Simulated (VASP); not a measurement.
# ScIr (Pm-3m) in VASP: a series of runs

ScIr is run at these levels: r2SCAN; tasks: single point, relaxation of cell and atoms.

All numbers are computed with VASP 6.6.1; they aren't measurements. Logs are shortened: lines on timing, memory, paths and dates and some standing lists are left out, and cuts for length are marked.

## 1. The cell of the first run

It takes space group Pm-3m (No. 221, cubic). Conventional cell: a = 3.212 Å, b = 3.212 Å, c = 3.212 Å, α = 90.00°, β = 90.00°, γ = 90.00°. Within 3.7 Å of Sc (site symmetry m-3m) lie 8 Ir at 2.78 Å and 6 Sc at 3.21 Å. Within 3.7 Å of Ir (site symmetry m-3m) lie 8 Sc at 2.78 Å and 6 Ir at 3.21 Å.

## 2. Single point, r2SCAN

File POSCAR:

```
ScIr
1.0
    3.2123548821      0.0000000000      0.0000000000
    0.0000000000      3.2123548821      0.0000000000
    0.0000000000      0.0000000000      3.2123548821
Sc Ir
1 1
Direct
    0.5000000000      0.5000000000      0.5000000000
    0.0000000000      0.0000000000      0.0000000000
```

File INCAR.step1:

```
SYSTEM = ScIr
  ALGO = Normal
  EDIFF = 1E-4
  ENCUT = 520
  GGA = PE
  ISMEAR = -1
  LASPH = .TRUE.
  LCHARG = .FALSE.
  LREAL = .FALSE.
  LWAVE = .TRUE.
  NBANDS = 17
  NELM = 100
  PREC = Accurate
  SIGMA = 0.05
```

File INCAR.step2:

```
SYSTEM = ScIr
  ALGO = Normal
  EDIFF = 1E-6
  ENCUT = 520
  ISIF = 2
  ISMEAR = -1
  ISTART = 1
  LASPH = .TRUE.
  LCHARG = .TRUE.
  LELF = .TRUE.
  LMIXTAU = .TRUE.
  LREAL = .FALSE.
  LVHAR = .TRUE.
  LWAVE = .FALSE.
  METAGGA = R2SCAN
  NBANDS = 17
  NELM = 100
  PREC = Accurate
  SIGMA = 0.05
```

File KPOINTS:

```
k-points
0
G
  13 13 13
  0 0 0
```

Potentials or basis: VASP PAW PBE potentials, release 64 (Sc_sv, Ir).

Launch:

```bash
> cat potpaw_PBE.64/Sc_sv/POTCAR potpaw_PBE.64/Ir/POTCAR > POTCAR
> cp INCAR.step1 INCAR
> mpirun -np 1 vasp_std > vasp.out
> cp INCAR.step2 INCAR
> mpirun -np 1 vasp_std > vasp.out
```

OUTCAR:

```text
SYSTEM = ScIr
   EDIFF = 1E-6
   ENCUT = 520
   ISIF = 2
   ISMEAR = -1
   ISTART = 1
   LASPH = .TRUE.
   LREAL = .FALSE.
   METAGGA = R2SCAN
   NELM = 100
   PREC = Accurate

 ion  position               nearest neighbor table
   1  0.500  0.500  0.500-   2 2.78   2 2.78   2 2.78   2 2.78   2 2.78   2 2.78   2 2.78   2 2.78

   2  0.000  0.000  0.000-   1 2.78   1 2.78   1 2.78   1 2.78   1 2.78   1 2.78   1 2.78   1 2.78

  LATTYP: Found a simple cubic cell.
 ALAT       =     3.2123548821

  Lattice vectors:

 A1 = (   3.2123548821,   0.0000000000,   0.0000000000)
 A2 = (   0.0000000000,   3.2123548821,   0.0000000000)
 A3 = (   0.0000000000,   0.0000000000,   3.2123548821)

Analysis of symmetry for initial positions (statically):
=====================================================================
 Subroutine PRICEL returns:
 Original cell was already a primitive cell.

 Routine SETGRP: Setting up the symmetry group for a
 simple cubic supercell.

 Subroutine GETGRP returns: Found 48 space group operations
 (whereof 48 operations were pure point group operations)
 out of a pool of 48 trial point group operations.

The static configuration has the point symmetry O_h .

Analysis of symmetry for dynamics (positions and initial velocities):
=====================================================================
 Subroutine PRICEL returns:
 Original cell was already a primitive cell.

 Routine SETGRP: Setting up the symmetry group for a
 simple cubic supercell.

 Subroutine GETGRP returns: Found 48 space group operations
 (whereof 48 operations were pure point group operations)
 out of a pool of 48 trial point group operations.

The dynamic configuration has the point symmetry O_h .

 Subroutine INISYM returns: Found 48 space group operations
 (whereof 48 operations are pure point group operations),
 and found     1 'primitive' translations

----------------------------------------------------------------------------------------

                                     Primitive cell

  volume of cell :      33.1490

  direct lattice vectors                    reciprocal lattice vectors
     3.212354882  0.000000000  0.000000000     0.311298109  0.000000000  0.000000000
     0.000000000  3.212354882  0.000000000     0.000000000  0.311298109  0.000000000
     0.000000000  0.000000000  3.212354882     0.000000000  0.000000000  0.311298109

  length of vectors
     3.212354882  3.212354882  3.212354882     0.311298109  0.311298109  0.311298109

  position of ions in fractional coordinates (direct lattice)
     0.500000000  0.500000000  0.500000000
     0.000000000  0.000000000  0.000000000

  ion indices of the primitive-cell ions
   primitive index   ion index
                 1           1
                 2           2

----------------------------------------------------------------------------------------

 KPOINTS: k-points

Automatic generation of k-mesh.
 Grid dimensions read from file:
 generate k-points for:   13   13   13

 Generating k-lattice:

  Cartesian coordinates                     Fractional coordinates (reciprocal lattice)
     0.023946008  0.000000000  0.000000000     0.076923077  0.000000000  0.000000000
     0.000000000  0.023946008  0.000000000     0.000000000  0.076923077  0.000000000
     0.000000000  0.000000000  0.023946008     0.000000000  0.000000000  0.076923077

  Length of vectors
     0.023946008  0.023946008  0.023946008

  Shift w.r.t. Gamma in fractional coordinates (k-lattice)
     0.000000000  0.000000000  0.000000000

 Subroutine IBZKPT returns following result:
 ===========================================

 Found     84 irreducible k-points:

 Following reciprocal coordinates:
            Coordinates               Weight
  0.000000  0.000000  0.000000      1.000000
  0.076923  0.000000  0.000000      6.000000
  0.153846  0.000000  0.000000      6.000000
  0.230769  0.000000  0.000000      6.000000
  0.307692  0.000000  0.000000      6.000000
  0.384615  0.000000  0.000000      6.000000
[... 16 lines left out ...]
  0.307692  0.307692  0.000000     12.000000
  0.384615  0.307692  0.000000     24.000000
 [... further k-points ...]
   k-points           NKPTS =     84   k-points in BZ     NKDIM =     84   number of bands    NBANDS=     17
   number of dos      NEDOS =    301   number of ions     NIONS =      2
   total plane-waves  NPLWV =  13824
   dimension x,y,z NGX =    24 NGY =   24 NGZ =   24
   dimension x,y,z NGXF=    48 NGYF=   48 NGZF=   48
   ions per type =               1   1
   NGX,Y,Z   is equivalent  to a cutoff of  12.42, 12.42, 12.42 a.u.
   NGXF,Y,Z  is equivalent  to a cutoff of  24.84, 24.84, 24.84 a.u.
 SYSTEM =  ScIr
   PREC   = accura    normal or accurate (medium, high low for compatibility)
   ISTART =      1    job   : 0-new  1-cont  2-samecut
   ICHARG =      0    charge: 1-file 2-atom 10-const
   ISPIN  =      1    spin polarized calculation?
   LNONCOLLINEAR =      F non collinear calculations
   LSORBIT =      F    spin-orbit coupling
   LASPH  =      T    aspherical Exc in radial PAW
   ENCUT  =  520.0 eV  38.22 Ry    6.18 a.u.   5.97  5.97  5.97*2*pi/ulx,y,z
   NELM   =    100;   NELMIN=  2; NELMDL=  0     # of ELM steps
   EDIFF  = 0.1E-05   stopping-criterion for ELM
   LREAL  =      F    real-space projection
   EDIFFG = 0.1E-04   stopping-criterion for IOM
   NSW    =      0    number of steps for IOM
   IBRION =     -1    ionic relax: 0-MD 1-quasi-New 2-CG
   NFREE  =      0    steps in history (QN), initial steepest desc. (CG)
   ISIF   =      2    stress and relaxation
   ISYM   =      2    0-nonsym 1-usesym 2-fastsym
   POTIM  = 0.5000    time-step for ionic-motion
   TEBEG  =    0.0;   TEEND  =   0.0 temperature during run
   PSTRESS=    0.0 pullay stress
   NELECT =      20.0000    total number of electrons
   NUPDOWN=      -1.0000    fix difference up-down
   EMIN   =  10.00;   EMAX   =-10.00  energy-range for DOS
   EFERMI =   0.00;   METHOD = LEGACY
   ISMEAR =    -1;   SIGMA  =   0.05  broadening in eV -4-tet -1-fermi 0-gaus
   EFERMI_NEDOS =   21; number of points for ismear=-14 and -15
   IALGO  =     38    algorithm
   IMIX   =      4    mixing-type and parameters
     AMIX     =   0.40;   BMIX     =  1.00
     AMIX_MAG =   1.60;   BMIX_MAG =  1.00
  volume/ion in A,a.u.               =      16.57       111.85
  Fermi-wavevector in a.u.,A,eV,Ry     =   1.383337  2.614128 26.036396  1.913621
  Thomas-Fermi vector in A             =   2.507944
   LORBIT       =      0    0 simple, 1 ext, 2 COOP (PROOUT), +10 PAW based schemes
   METAGGA = R2SCAN    functional components
   LHFCALC =     F    Hartree Fock is set to
   AEXX    =    0.0000 exact exchange contribution
   IVDW    =     0    specifies the selected vdW correction
   LEPSILON=     F    determine dielectric tensor
   LRPA    =     F    only Hartree local field effects (RPA)
 non-spin polarized calculation
  energy-cutoff  :      520.00
  volume of cell :       33.15
 maximum number of plane-waves:       912
 NGX is ok and might be reduce to    24
   NGX = 11   NGY = 11   NGZ = 11

 number of electron      20.0000007 magnetization

 Free energy of the ion-electron system (eV)
  ---------------------------------------------------
  ext. energy  EPLUGINS =         0.00000000
  ---------------------------------------------------
  free energy    TOTEN  =       -66.03640650 eV

  energy without entropy =      -66.03435022  energy(sigma->0) =      -66.03537836

 E-fermi :   7.2436     XC(G=0): -13.3207

 val. band max:        7.2213586431   @ k =   0.4615   0.4615   0.0000
 cond. band min:       7.3019584294   @ k =   0.4615   0.4615   0.4615
 fundamental gap:      0.0805997862
 Fermi energy:         7.2436230057

 k-point     1 :       0.0000    0.0000    0.0000
  band No.  band energies     occupation
      1     -44.1179      2.00000
      2     -21.6804      2.00000
      3     -21.6804      2.00000
      4     -21.6804      2.00000
      5      -1.1402      2.00000
      6       2.1306      2.00000
[... 9 lines left out ...]
     16      15.7807      0.00000
     17      15.7807      0.00000

 k-point     2 :       0.0769    0.0000    0.0000
  band No.  band energies     occupation
      1     -44.1162      2.00000
      2     -21.6983      2.00000
      3     -21.6798      2.00000
      4     -21.6798      2.00000
      5      -1.0178      2.00000
      6       2.1797      2.00000
[... 9 lines left out ...]
     16      15.3219      0.00000
     17      16.2163      0.00000

 k-point     3 :       0.1538    0.0000    0.0000
  band No.  band energies     occupation
      1     -44.1114      2.00000
      2     -21.7475      2.00000
      3     -21.6778      2.00000
      4     -21.6778      2.00000
      5      -0.6625      2.00000
      6       2.3222      2.00000
[... 9 lines left out ...]
     16      14.2608      0.00000
     17      17.2709      0.00000

 k-point     4 :       0.2308    0.0000    0.0000
  band No.  band energies     occupation
      1     -44.1047      2.00000
      2     -21.8161      2.00000
      3     -21.6751      2.00000
      4     -21.6751      2.00000
      5      -0.1127      2.00000
      6       2.5419      2.00000
[... 9 lines left out ...]
     16      13.1434      0.00000
     17      18.6318      0.00000
[... 343 lines left out ...]
      1     -44.0783      2.00000
      2     -21.9502      2.00000
      3     -21.7787      2.00000
      4     -21.6538      2.00000
      5       1.8541      2.00000
      6       2.9161      2.00000
[... 9 lines left out ...]
     16      12.2952      0.00000
     17      18.0868      0.00000

 k-point    23 :       0.3077    0.3077    0.0000
  band No.  band energies     occupation
      1     -44.0806      2.00000
      2     -21.8652      2.00000
      3     -21.8413      2.00000
      4     -21.6541      2.00000
      5       1.4704      2.00000
      6       2.8487      2.00000
[... 9 lines left out ...]
     16      13.0943      0.00000
     17      16.2553      0.00000

 k-point    24 :       0.3846    0.3077    0.0000
  band No.  band energies     occupation
      1     -44.0757      2.00000
      2     -21.9061      2.00000
      3     -21.8421      2.00000
      4     -21.6488      2.00000
      5       1.6887      2.00000
      6       2.6752      2.00000
[... 9 lines left out ...]
     16      12.5256      0.00000
     17      16.4769      0.00000

 [... further k-points ...]

------------------------ aborting loop because EDIFF is reached ----------------------------------------

  FORCE on cell =-STRESS in cart. coord.  units (eV):
  Direction    XX          YY          ZZ          XY          YZ          ZX
  --------------------------------------------------------------------------------------
  -------------------------------------------------------------------------------------
  Total        0.2146393      0.2146393      0.2146393      0.0000000      0.0000000      0.0000000
  in kB       10.3740734     10.3740734     10.3740734      0.0000000      0.0000000      0.0000000
  external PRESSURE =      10.3740734 kB  Pullay stress =       0.0000000 kB

 VOLUME and BASIS-vectors are now :
 -----------------------------------------------------------------------------
  energy-cutoff  :      520.00
  volume of cell :       33.15
      direct lattice vectors                 reciprocal lattice vectors
     3.212354882  0.000000000  0.000000000     0.311298109  0.000000000  0.000000000
     0.000000000  3.212354882  0.000000000     0.000000000  0.311298109  0.000000000
     0.000000000  0.000000000  3.212354882     0.000000000  0.000000000  0.311298109

 POSITION                                       TOTAL-FORCE (eV/Angst)
 -----------------------------------------------------------------------------------
      1.60618      1.60618      1.60618         0.000000      0.000000      0.000000
      0.00000      0.00000      0.00000         0.000000      0.000000      0.000000
 -----------------------------------------------------------------------------------
    total drift:                                0.000000      0.000000     -0.000000

  FREE ENERGIE OF THE ION-ELECTRON SYSTEM (eV)
  ---------------------------------------------------
  free  energy   TOTEN  =       -66.0364064995 eV

  energy  without entropy=      -66.0343502208  energy(sigma->0) =      -66.03537836
```

It took 4 min on 1 thread of Oxide Virtual Turin-like, shared host; peak memory 0.15 GiB.

Results:

```yaml
Free_energy: -66.0364 eV
Pressure: 1.0 GPa
```

Levels at points of the mesh, in eV from the Fermi level:
```tsv
k point	band 6	band 7	band 8	band 9	band 10	band 11	band 12	band 13	band 14	band 15
(0.00, 0.00, 0.00)	-5.11	-5.11	-2.00	-2.00	-2.00	2.52	2.52	4.53	4.53	4.53
```

Caveat: the PAW data sets were made with another functional, which shifts forces and pressure a little; spin-orbit coupling is left out, which moves the levels of the heavy elements.

[end of part 1 of 2]
